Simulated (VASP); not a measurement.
# CaHg (P1) in VASP: further runs

The runs below take CaHg through single point, with PBEsol.

Program: VASP 6.6.1. These are calculated values, not measurements. Logs are shortened: lines on timing, memory, paths and dates and some standing lists are left out, and cuts for length are marked.

### 1 The crystal as given

The typed cell holds 2 atoms: a = 3.755 Å, b = 3.755 Å, c = 3.755 Å, α = 90.00°, β = 90.00°, γ = 90.00°.

The cell comes from a database or a generator and needn't be the stable form of this composition.

### 2 Single point, PBEsol

Contents of INCAR:

```
SYSTEM = CaHg
PREC     = Accurate       ! precision mode
ENCUT    = 520            ! plane-wave cutoff, eV
EDIFF    = 1E-7           ! SCF threshold, eV
ISMEAR   = 1              ! smearing method
SIGMA    = 0.01           ! smearing width, eV
LREAL    = .False.        ! projectors in reciprocal space
LASPH    = .True.         ! aspherical terms in the spheres
NELM     = 80             ! most SCF steps
ALGO     = Normal         ! electronic algorithm
ISIF     = 2              ! what is computed and relaxed
LWAVE    = .False.        ! write WAVECAR
LCHARG   = .True.         ! write CHGCAR
GGA      = PS             ! functional
LELF     = .True.         ! ELF
LVHAR    = .True.       
NBANDS   = 18             ! bands
```

Contents of KPOINTS:

```
Automatic mesh
0
Gamma
  3 3 3
  0 0 0
```

Contents of POSCAR:

```
CaHg
1.0
    3.7546550000      0.0000000000      0.0000000000
    0.0000000000      3.7546550000      0.0000000000
    0.0000000000      0.0000000000      3.7546550000
Ca Hg
1 1
Direct
   -0.0063927746      0.0149917527     -0.0347265526
    0.5012772921      0.4970046827      0.5069383381
```

Potentials or basis: VASP PAW PBE potentials, release 64 (Ca_sv, Hg).

The run is started by

```
$ cat potpaw_PBE.64/Ca_sv/POTCAR potpaw_PBE.64/Hg/POTCAR > POTCAR
$ mpirun -np 1 vasp_std > vasp.out
```

OUTCAR:

```text
SYSTEM = CaHg
   PREC = Accurate
   ENCUT = 520
   EDIFF = 1E-7
   ISMEAR = 1
   LREAL = .False.
   LASPH = .True.
   NELM = 80
   ISIF = 2
   GGA = PS

 ion  position               nearest neighbor table
   1  0.994  0.015  0.965-   2 3.11   2 3.14   2 3.19   2 3.22   2 3.29   2 3.32   2 3.37   2 3.40

   2  0.501  0.497  0.507-   1 3.11   1 3.14   1 3.19   1 3.22   1 3.29   1 3.32   1 3.37   1 3.40

  LATTYP: Found a simple cubic cell.
 ALAT       =     3.7546550000

  Lattice vectors:

 A1 = (   3.7546550000,   0.0000000000,   0.0000000000)
 A2 = (   0.0000000000,   3.7546550000,   0.0000000000)
 A3 = (   0.0000000000,   0.0000000000,   3.7546550000)

Analysis of symmetry for initial positions (statically):
=====================================================================
 Subroutine PRICEL returns:
 Original cell was already a primitive cell.

 Routine SETGRP: Setting up the symmetry group for a
 simple cubic supercell.

 Subroutine GETGRP returns: Found  1 space group operations
 (whereof  1 operations were pure point group operations)
 out of a pool of 48 trial point group operations.

The static configuration has the point symmetry C_1 .

Analysis of symmetry for dynamics (positions and initial velocities):
=====================================================================
 Subroutine PRICEL returns:
 Original cell was already a primitive cell.

 Routine SETGRP: Setting up the symmetry group for a
 simple cubic supercell.

 Subroutine GETGRP returns: Found  1 space group operations
 (whereof  1 operations were pure point group operations)
 out of a pool of 48 trial point group operations.

The dynamic configuration has the point symmetry C_1 .

 Subroutine INISYM returns: Found  1 space group operations
 (whereof  1 operations are pure point group operations),
 and found     1 'primitive' translations

----------------------------------------------------------------------------------------

                                     Primitive cell

  volume of cell :      52.9310

  direct lattice vectors                    reciprocal lattice vectors
     3.754655000  0.000000000  0.000000000     0.266336055  0.000000000  0.000000000
     0.000000000  3.754655000  0.000000000     0.000000000  0.266336055  0.000000000
     0.000000000  0.000000000  3.754655000     0.000000000  0.000000000  0.266336055

  length of vectors
     3.754655000  3.754655000  3.754655000     0.266336055  0.266336055  0.266336055

  position of ions in fractional coordinates (direct lattice)
[... 68 lines left out ...]
   EDIFF  = 0.1E-06   stopping-criterion for ELM
   LREAL  =      F    real-space projection
   EDIFFG = 0.1E-05   stopping-criterion for IOM
   NSW    =      0    number of steps for IOM
   IBRION =     -1    ionic relax: 0-MD 1-quasi-New 2-CG
   NFREE  =      0    steps in history (QN), initial steepest desc. (CG)
   ISIF   =      2    stress and relaxation
   ISYM   =      2    0-nonsym 1-usesym 2-fastsym
   POTIM  = 0.5000    time-step for ionic-motion
   TEBEG  =    0.0;   TEEND  =   0.0 temperature during run
   PSTRESS=    0.0 pullay stress
   NELECT =      22.0000    total number of electrons
   NUPDOWN=      -1.0000    fix difference up-down
   EMIN   =  10.00;   EMAX   =-10.00  energy-range for DOS
   EFERMI =   0.00;   METHOD = LEGACY
   ISMEAR =     1;   SIGMA  =   0.01  broadening in eV -4-tet -1-fermi 0-gaus
   EFERMI_NEDOS =   21; number of points for ismear=-14 and -15
   IALGO  =     38    algorithm
   IMIX   =      4    mixing-type and parameters
     AMIX     =   0.40;   BMIX     =  1.00
     AMIX_MAG =   1.60;   BMIX_MAG =  1.00
  volume/ion in A,a.u.               =      26.47       178.60
  Fermi-wavevector in a.u.,A,eV,Ry     =   1.221741  2.308755 20.308739  1.492650
  Thomas-Fermi vector in A             =   2.356912
   LORBIT       =      0    0 simple, 1 ext, 2 COOP (PROOUT), +10 PAW based schemes
   GGA     = PS    functional components
   LHFCALC =     F    Hartree Fock is set to
   AEXX    =    0.0000 exact exchange contribution
   IVDW    =     0    specifies the selected vdW correction
   LEPSILON=     F    determine dielectric tensor
   LRPA    =     F    only Hartree local field effects (RPA)
 non-spin polarized calculation
 Methfessel and Paxton  Order N= 1 SIGMA  =   0.01
  energy-cutoff  :      520.00
  volume of cell :       52.93
 maximum number of plane-waves:      1436
   NGX = 13   NGY = 13   NGZ = 13

 number of electron      22.0000001 magnetization

 Free energy of the ion-electron system (eV)
  ---------------------------------------------------
  ext. energy  EPLUGINS =         0.00000000
  ---------------------------------------------------
  free energy    TOTEN  =        -3.24639976 eV

  energy without entropy =       -3.24525210  energy(sigma->0) =       -3.24601721

 E-fermi :   3.1891     XC(G=0):  -9.9149

 val. band max:        3.1874288023   @ k =   0.3333  -0.3333   0.3333
 cond. band min:       3.1902107950   @ k =   0.3333  -0.3333   0.3333
 fundamental gap:      0.0027819927
 Fermi energy:         3.1890811541

 k-point     1 :       0.0000    0.0000    0.0000
  band No.  band energies     occupation
      1     -37.7312      2.00000
      2     -18.8076      2.00000
      3     -18.7961      2.00000
      4     -18.7839      2.00000
      5      -4.3801      2.00000
      6      -4.3470      2.00000
[... 271 lines left out ...]
      5      -4.1809      2.00000
      6      -4.1367      2.00000
[... 10 lines left out ...]
     17       9.5626      0.00000
     18       9.5730      0.00000

------------------------ aborting loop because EDIFF is reached ----------------------------------------

  FORCE on cell =-STRESS in cart. coord.  units (eV):
  Direction    XX          YY          ZZ          XY          YZ          ZX
  --------------------------------------------------------------------------------------
  -------------------------------------------------------------------------------------
  Total        0.0703643      0.2613848      0.3927126     -0.0203538     -0.1623252      0.0932603
  in kB        2.1298686      7.9118991     11.8870840     -0.6160927     -4.9134485      2.8229108
  external PRESSURE =       7.3096172 kB  Pullay stress =       0.0000000 kB

 VOLUME and BASIS-vectors are now :
 -----------------------------------------------------------------------------
  energy-cutoff  :      520.00
  volume of cell :       52.93
      direct lattice vectors                 reciprocal lattice vectors
     3.754655000  0.000000000  0.000000000     0.266336055  0.000000000  0.000000000
     0.000000000  3.754655000  0.000000000     0.000000000  0.266336055  0.000000000
     0.000000000  0.000000000  3.754655000     0.000000000  0.000000000  0.266336055

 POSITION                                       TOTAL-FORCE (eV/Angst)
 -----------------------------------------------------------------------------------
      3.73065      0.05629      3.62427         0.044193     -0.102760      0.257527
      1.88212      1.86608      1.90338        -0.044193      0.102760     -0.257527
 -----------------------------------------------------------------------------------
    total drift:                               -0.000152      0.000083     -0.000005

  FREE ENERGIE OF THE ION-ELECTRON SYSTEM (eV)
  ---------------------------------------------------
  free  energy   TOTEN  =        -3.2463997602 eV

  energy  without entropy=       -3.2452521003  energy(sigma->0) =       -3.24601721
```

OSZICAR:

```text
N       E                     dE             d eps       ncg     rms          rms(c)
DAV:   1     0.170790266605E+03    0.17079E+03   -0.10897E+04   504   0.119E+03
DAV:   2     0.182720850543E+01   -0.16896E+03   -0.16401E+03   530   0.321E+02
DAV:   3    -0.355704528439E+01   -0.53843E+01   -0.53124E+01   792   0.560E+01
DAV:   4    -0.366424963207E+01   -0.10720E+00   -0.10688E+00   584   0.605E+00
DAV:   5    -0.366644265505E+01   -0.21930E-02   -0.21924E-02   696   0.748E-01    0.394E+00
DAV:   6    -0.326215185717E+01    0.40429E+00   -0.13411E+00   640   0.945E+00    0.281E+00
DAV:   7    -0.325557011517E+01    0.65817E-02   -0.13595E-01   574   0.195E+00    0.164E+00
DAV:   8    -0.325187835656E+01    0.36918E-02   -0.10223E-01   632   0.709E-01    0.112E+00
DAV:   9    -0.324711449321E+01    0.47639E-02   -0.47582E-02   550   0.704E-01    0.265E-01
DAV:  10    -0.324646475941E+01    0.64973E-03   -0.13879E-03   686   0.179E-01    0.112E-01
DAV:  11    -0.324642972601E+01    0.35033E-04   -0.43550E-04   560   0.640E-02    0.868E-02
DAV:  12    -0.324639478043E+01    0.34946E-04   -0.19277E-04   546   0.537E-02    0.287E-02
DAV:  13    -0.324639514052E+01   -0.36009E-06   -0.31732E-05   646   0.261E-02    0.170E-02
DAV:  14    -0.324640072075E+01   -0.55802E-05   -0.61104E-06   564   0.155E-02    0.143E-02
DAV:  15    -0.324640069215E+01    0.28600E-07   -0.81613E-06   598   0.171E-02    0.909E-03
DAV:  16    -0.324639995890E+01    0.73325E-06   -0.51417E-06   546   0.793E-03    0.356E-03
DAV:  17    -0.324639981649E+01    0.14241E-06   -0.57500E-07   294   0.173E-03    0.759E-04
DAV:  18    -0.324639976021E+01    0.56280E-07   -0.47288E-08   282   0.941E-04
   1 F= -.32463998E+01 E0= -.32460172E+01  d E =-.114766E-02
```

stdout:

```text
POSCAR found type information on POSCAR CaHg
 POSCAR found :  2 types and       2 ions
 scaLAPACK will be used
 -----------------------------------------------------------------------------
|                                                                             |
|                                                                             |
|     You enforced a specific xc type in the INCAR file but a different       |
|     I HOPE YOU KNOW WHAT YOU ARE DOING!                                     |
|                                                                             |
 -----------------------------------------------------------------------------

 LDA part: xc-table for (Slater+PW92), standard interpolation
 POSCAR, INCAR and KPOINTS ok, starting setup
 FFT: planning ... GRIDC
 FFT: planning ... GRID_SOFT
 FFT: planning ... GRID
 WAVECAR not read
 entering main loop
```

Run time: 22 s. Hardware: 1 thread of Intel Xeon Platinum 8375C at 2.90GHz (Ice Lake), shared host; peak memory 0.16 GiB.

What came out:

```yaml
Free_energy: -3.2464 eV
Pressure: 0.7 GPa
Largest_force: 0.281 eV/Å
Band_gap_on_the_k_mesh: none (metal or under the smearing width)
```

Forces on the atoms (eV/Å):
```
Ca   0.044 -0.103  0.258
Hg  -0.044  0.103 -0.258
```

Stress tensor (GPa, compression positive):
```
 0.21 -0.06  0.28
-0.06  0.79 -0.49
 0.28 -0.49  1.19
```

Levels at points of the mesh, in eV from the Fermi level:
```
           k point  band 9  band 10  band 11  band 12  band 13  band 14
(0.00, 0.00, 0.00)   -7.04    -7.04     1.73     1.83     4.30     4.33
```

Caveat: the k mesh is coarse (spacing up to 0.56 Å⁻¹), so the values aren't converged; the PAW data sets were made with another functional, which shifts forces and pressure a little. Spin-orbit coupling is left out, which matters for the levels of Hg.

### 3 Single point, PBEsol

Contents of INCAR:

```
  PREC = Accurate
  ENCUT = 520
  EDIFF = 1E-6
  ISMEAR = 1
  SIGMA = 0.01
  LREAL = False
  LASPH = True
  NELM = 100
  ALGO = Normal
  ISIF = 2
  LWAVE = False
  LCHARG = False
  GGA = PS
  NBANDS = 18
```

Contents of KPOINTS:

```
Automatic mesh
0
Gamma
  3 3 3
```

Contents of POSCAR:

```
CaHg
1.0
    3.7546550000      0.0000000000      0.0000000000
    0.0000000000      3.7546550000      0.0000000000
    0.0000000000      0.0000000000      3.7546550000
Ca Hg
1 1
Direct
   -0.0066709637      0.0156402679     -0.0361937992
    0.5013328763      0.4968751154      0.5072314932
```

Potentials or basis: VASP PAW PBE potentials, release 64 (Ca_sv, Hg).

The run is started by

```
$ cat potpaw_PBE.64/Ca_sv/POTCAR potpaw_PBE.64/Hg/POTCAR > POTCAR
$ mpirun -np 1 vasp_std > vasp.out
```

Run time: 21 s. Hardware: 1 thread of Intel Xeon Platinum 8375C at 2.90GHz (Ice Lake), shared host; peak memory 0.16 GiB.

It converged, with:

| Property | Result |
| --- | --- |
| Free energy | -3.2443 eV |
| Pressure | 0.8 GPa |
| Largest force | 0.291 eV/Å |
| Band gap on the k mesh | none (metal or under the smearing width) |

Forces in eV/Å, atoms in the order of the input:
```
Ca   0.047 -0.107  0.267
Hg  -0.047  0.107 -0.267
```

Stress tensor (GPa, compression positive):
```
 0.20 -0.08  0.35
-0.08  0.82 -0.57
 0.35 -0.57  1.26
```

Levels at points of the mesh, in eV from the Fermi level:
```
           k point  band 8  band 9  band 10  band 11  band 12  band 13  band 14  band 15
(0.00, 0.00, 0.00)   -7.07   -7.04    -7.04     1.72     1.83     4.30     4.32     4.54
```

Caveat: the k mesh is coarse (spacing up to 0.56 Å⁻¹), so the values aren't converged; the PAW data sets were made with another functional, which shifts forces and pressure a little.

(Continued in part 2 of 2.)
